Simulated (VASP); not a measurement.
# HfSnIr (P-62m) in VASP: a series of runs, part 2 of 2

VASP 6.6.1. Earlier steps stand in the parts before.

### Step 3. Single point, PBEsol

This run uses another cell than the first one, of 18.64 Å³/atom.

Contents of INCAR:

```
SYSTEM = HfSnIr
  ALGO = Fast
  EDIFF = 1E-6
  ENCUT = 520
  GGA = PS
  ISIF = 2
  ISMEAR = 0
  LASPH = .TRUE.
  LCHARG = .FALSE.
  LREAL = .FALSE.
  LWAVE = .FALSE.
  NBANDS = 60
  NELM = 60
  PREC = Accurate
  SIGMA = 0.1
```

Contents of KPOINTS:

```
k-points
0
G
  6 6 10
  0 0 0
```

Contents of POSCAR:

```
HfSnIr
1.0
    7.2816213986      0.0000000000      0.0000000000
   -3.6408106993      6.3060691119      0.0000000000
    0.0000000000      0.0000000000      3.6539587360
Hf Sn Ir
3 3 3
Direct
    0.3947513726      0.3947513726      0.5000000000
    0.6052486274      0.0000000000      0.5000000000
    0.0000000000      0.6052486274      0.5000000000
    0.7320072503      0.7320072503      0.0000000000
    0.2679927497      0.0000000000      0.0000000000
    0.0000000000      0.2679927497      0.0000000000
    0.6666666667      0.3333333333      0.0000000000
    0.3333333333      0.6666666667      0.0000000000
    0.0000000000      0.0000000000      0.5000000000
```

Potentials or basis: VASP PAW PBE potentials, release 64 (Hf_pv, Sn_d, Ir).

On the command line:

```console
$ cat potpaw_PBE.64/Hf_pv/POTCAR potpaw_PBE.64/Sn_d/POTCAR potpaw_PBE.64/Ir/POTCAR > POTCAR
$ mpirun -np 1 vasp_std > vasp.out
```

OUTCAR:

```text
SYSTEM = HfSnIr
   EDIFF = 1E-6
   ENCUT = 520
   GGA = PS
   ISIF = 2
   ISMEAR = 0
   LASPH = .TRUE.
   LREAL = .FALSE.
   NELM = 60
   PREC = Accurate

 ion  position               nearest neighbor table
   1  0.395  0.395  0.500-   9 2.87   8 2.89   8 2.89   7 2.89   7 2.89   4 3.06   4 3.06   5 3.13
                             5 3.13   6 3.13   6 3.13
   2  0.605  0.000  0.500-   9 2.87   7 2.89   7 2.89   8 2.89   8 2.89   5 3.06   5 3.06   6 3.13
                             6 3.13   4 3.13   4 3.13
   3  0.000  0.605  0.500-   9 2.87   8 2.89   8 2.89   7 2.89   7 2.89   6 3.06   6 3.06   5 3.13
                             5 3.13   4 3.13   4 3.13
   4  0.732  0.732  0.000-   9 2.67   9 2.67   7 2.70   8 2.70   1 3.06   1 3.06   2 3.13   2 3.13
                             3 3.13   3 3.13   6 3.38   5 3.38
   5  0.268  0.000  0.000-   9 2.67   9 2.67   8 2.70   7 2.70   2 3.06   2 3.06   1 3.13   3 3.13
                             3 3.13   1 3.13   6 3.38   4 3.38
   6  0.000  0.268  0.000-   9 2.67   9 2.67   7 2.70   8 2.70   3 3.06   3 3.06   2 3.13   2 3.13
                             1 3.13   1 3.13   4 3.38   5 3.38
   7  0.667  0.333  0.000-   6 2.70   5 2.70   4 2.70   2 2.89   2 2.89   3 2.89   3 2.89   1 2.89
                             1 2.89
   8  0.333  0.667  0.000-   5 2.70   6 2.70   4 2.70   3 2.89   3 2.89   2 2.89   2 2.89   1 2.89
                             1 2.89
   9  0.000  0.000  0.500-   4 2.67   6 2.67   4 2.67   6 2.67   5 2.67   5 2.67   1 2.87   3 2.87
                             2 2.87

  LATTYP: Found a hexagonal cell.
 ALAT       =     7.2816213986
 C/A-ratio  =     0.5018056468

  Lattice vectors:

 A1 = (   7.2816213986,   0.0000000000,   0.0000000000)
 A2 = (  -3.6408106993,   6.3060691119,   0.0000000000)
 A3 = (   0.0000000000,   0.0000000000,   3.6539587360)

Analysis of symmetry for initial positions (statically):
=====================================================================
 Subroutine PRICEL returns:
 Original cell was already a primitive cell.

 Routine SETGRP: Setting up the symmetry group for a
 hexagonal supercell.

 Subroutine GETGRP returns: Found 12 space group operations
[... 161 lines left out ...]
   LRPA    =     F    only Hartree local field effects (RPA)
 non-spin polarized calculation
 RMM-DIIS sequential band-by-band and
 Gauss-broadening in eV      SIGMA  =   0.10
  energy-cutoff  :      520.00
  volume of cell :      167.78
 maximum number of plane-waves:      4550
   NGX = 27   NGY = 27   NGZ = 13

 number of electron      98.9999973 magnetization

 Free energy of the ion-electron system (eV)
  ---------------------------------------------------
  ext. energy  EPLUGINS =         0.00000000
  ---------------------------------------------------
  free energy    TOTEN  =       -80.28047093 eV

  energy without entropy =      -80.26997365  energy(sigma->0) =      -80.27522229

 E-fermi :   8.7943     XC(G=0): -12.3361

 val. band max:        8.7827528860   @ k =   0.3333   0.0000   0.0000
 cond. band min:       8.7986290858   @ k =   0.1667   0.0000   0.4000
 fundamental gap:      0.0158761998
 Fermi energy:         8.7942892265

 k-point     1 :       0.0000    0.0000    0.0000
  band No.  band energies     occupation
      1     -22.5164      2.00000
      2     -22.5164      2.00000
      3     -22.5013      2.00000
      4     -22.4453      2.00000
      5     -22.4452      2.00000
      6     -22.4452      2.00000
[... 1501 lines left out ...]
     59      11.5453      0.00000
     60      11.8720      0.00000

 [... further k-points ...]

------------------------ aborting loop because EDIFF is reached ----------------------------------------

  FORCE on cell =-STRESS in cart. coord.  units (eV):
  Direction    XX          YY          ZZ          XY          YZ          ZX
  --------------------------------------------------------------------------------------
  -------------------------------------------------------------------------------------
  Total       -0.5622409     -0.5622409     -0.4720538      0.0000000      0.0000000      0.0000000
  in kB       -5.3688657     -5.3688657     -4.5076652      0.0000000      0.0000000      0.0000000
  external PRESSURE =      -5.0817989 kB  Pullay stress =       0.0000000 kB

 VOLUME and BASIS-vectors are now :
 -----------------------------------------------------------------------------
  energy-cutoff  :      520.00
  volume of cell :      167.78
      direct lattice vectors                 reciprocal lattice vectors
     7.281621399  0.000000000  0.000000000     0.137332051  0.079288697  0.000000000
    -3.640810699  6.306069112  0.000000000     0.000000000  0.158577393  0.000000000
     0.000000000  0.000000000  3.653958736     0.000000000  0.000000000  0.273675778

 POSITION                                       TOTAL-FORCE (eV/Angst)
 -----------------------------------------------------------------------------------
      1.43722      2.48933      1.82698         0.002776      0.004808      0.000000
      4.40719      0.00000      1.82698        -0.005552      0.000000     -0.000000
     -2.20360      3.81674      1.82698         0.002776     -0.004808      0.000000
      2.66510      4.61609      0.00000        -0.007914     -0.013707     -0.000000
      1.95142      0.00000      0.00000         0.015827      0.000000      0.000000
     -0.97571      1.68998      0.00000        -0.007914      0.013707      0.000000
      3.64081      2.10202      0.00000         0.000000      0.000000      0.000000
     -0.00000      4.20405      0.00000         0.000000      0.000000      0.000000
      0.00000      0.00000      1.82698         0.000000      0.000000      0.000000
 -----------------------------------------------------------------------------------
    total drift:                               -0.000000     -0.000000      0.000000

  FREE ENERGIE OF THE ION-ELECTRON SYSTEM (eV)
  ---------------------------------------------------
  free  energy   TOTEN  =       -80.2804709305 eV

  energy  without entropy=      -80.2699736523  energy(sigma->0) =      -80.27522229
```

Run time: 5.3 min. Hardware: 1 thread of Intel Xeon 6975P-C (Granite Rapids), shared host; peak memory 0.51 GiB.

Results:

| Property | Result |
| --- | --- |
| Free energy | -80.2805 eV |
| Pressure | -0.5 GPa |
| Largest force | 0.016 eV/Å |
| Band gap on the k mesh | zero (an odd number of electrons rules out a gap without spin polarisation) |

Forces on the atoms (eV/Å):
```
Hf   0.003  0.005  0.000
Hf  -0.006  0.000  0.000
Hf   0.003 -0.005  0.000
Sn  -0.008 -0.014  0.000
Sn   0.016  0.000  0.000
Sn  -0.008  0.014  0.000
Ir   0.000  0.000  0.000
Ir   0.000  0.000  0.000
Ir   0.000  0.000  0.000
```

Stress tensor (GPa, compression positive):
```
-0.54  0.00  0.00
 0.00 -0.54  0.00
 0.00  0.00 -0.45
```

Levels at points of the mesh, in eV from the Fermi level:
| k point | band 47 | band 48 | band 49 | band 50 | band 51 | band 52 |
| --- | --- | --- | --- | --- | --- | --- |
| (0.00, 0.00, 0.00) | -0.28 | -0.28 | 0.09 | 0.62 | 0.66 | 1.18 |
| (0.50, 0.00, 0.00) | -1.22 | -0.49 | -0.11 | 0.66 | 0.82 | 0.83 |
| (0.00, 0.00, 0.50) | -1.20 | -1.00 | -0.72 | -0.72 | -0.44 | 1.29 |
| (0.50, 0.00, 0.50) | -1.31 | -1.30 | -1.03 | -1.02 | -0.65 | 0.97 |

Caveat: the PAW data sets were made with another functional, which shifts forces and pressure a little; spin-orbit coupling is left out, which moves the levels of the heavy elements.
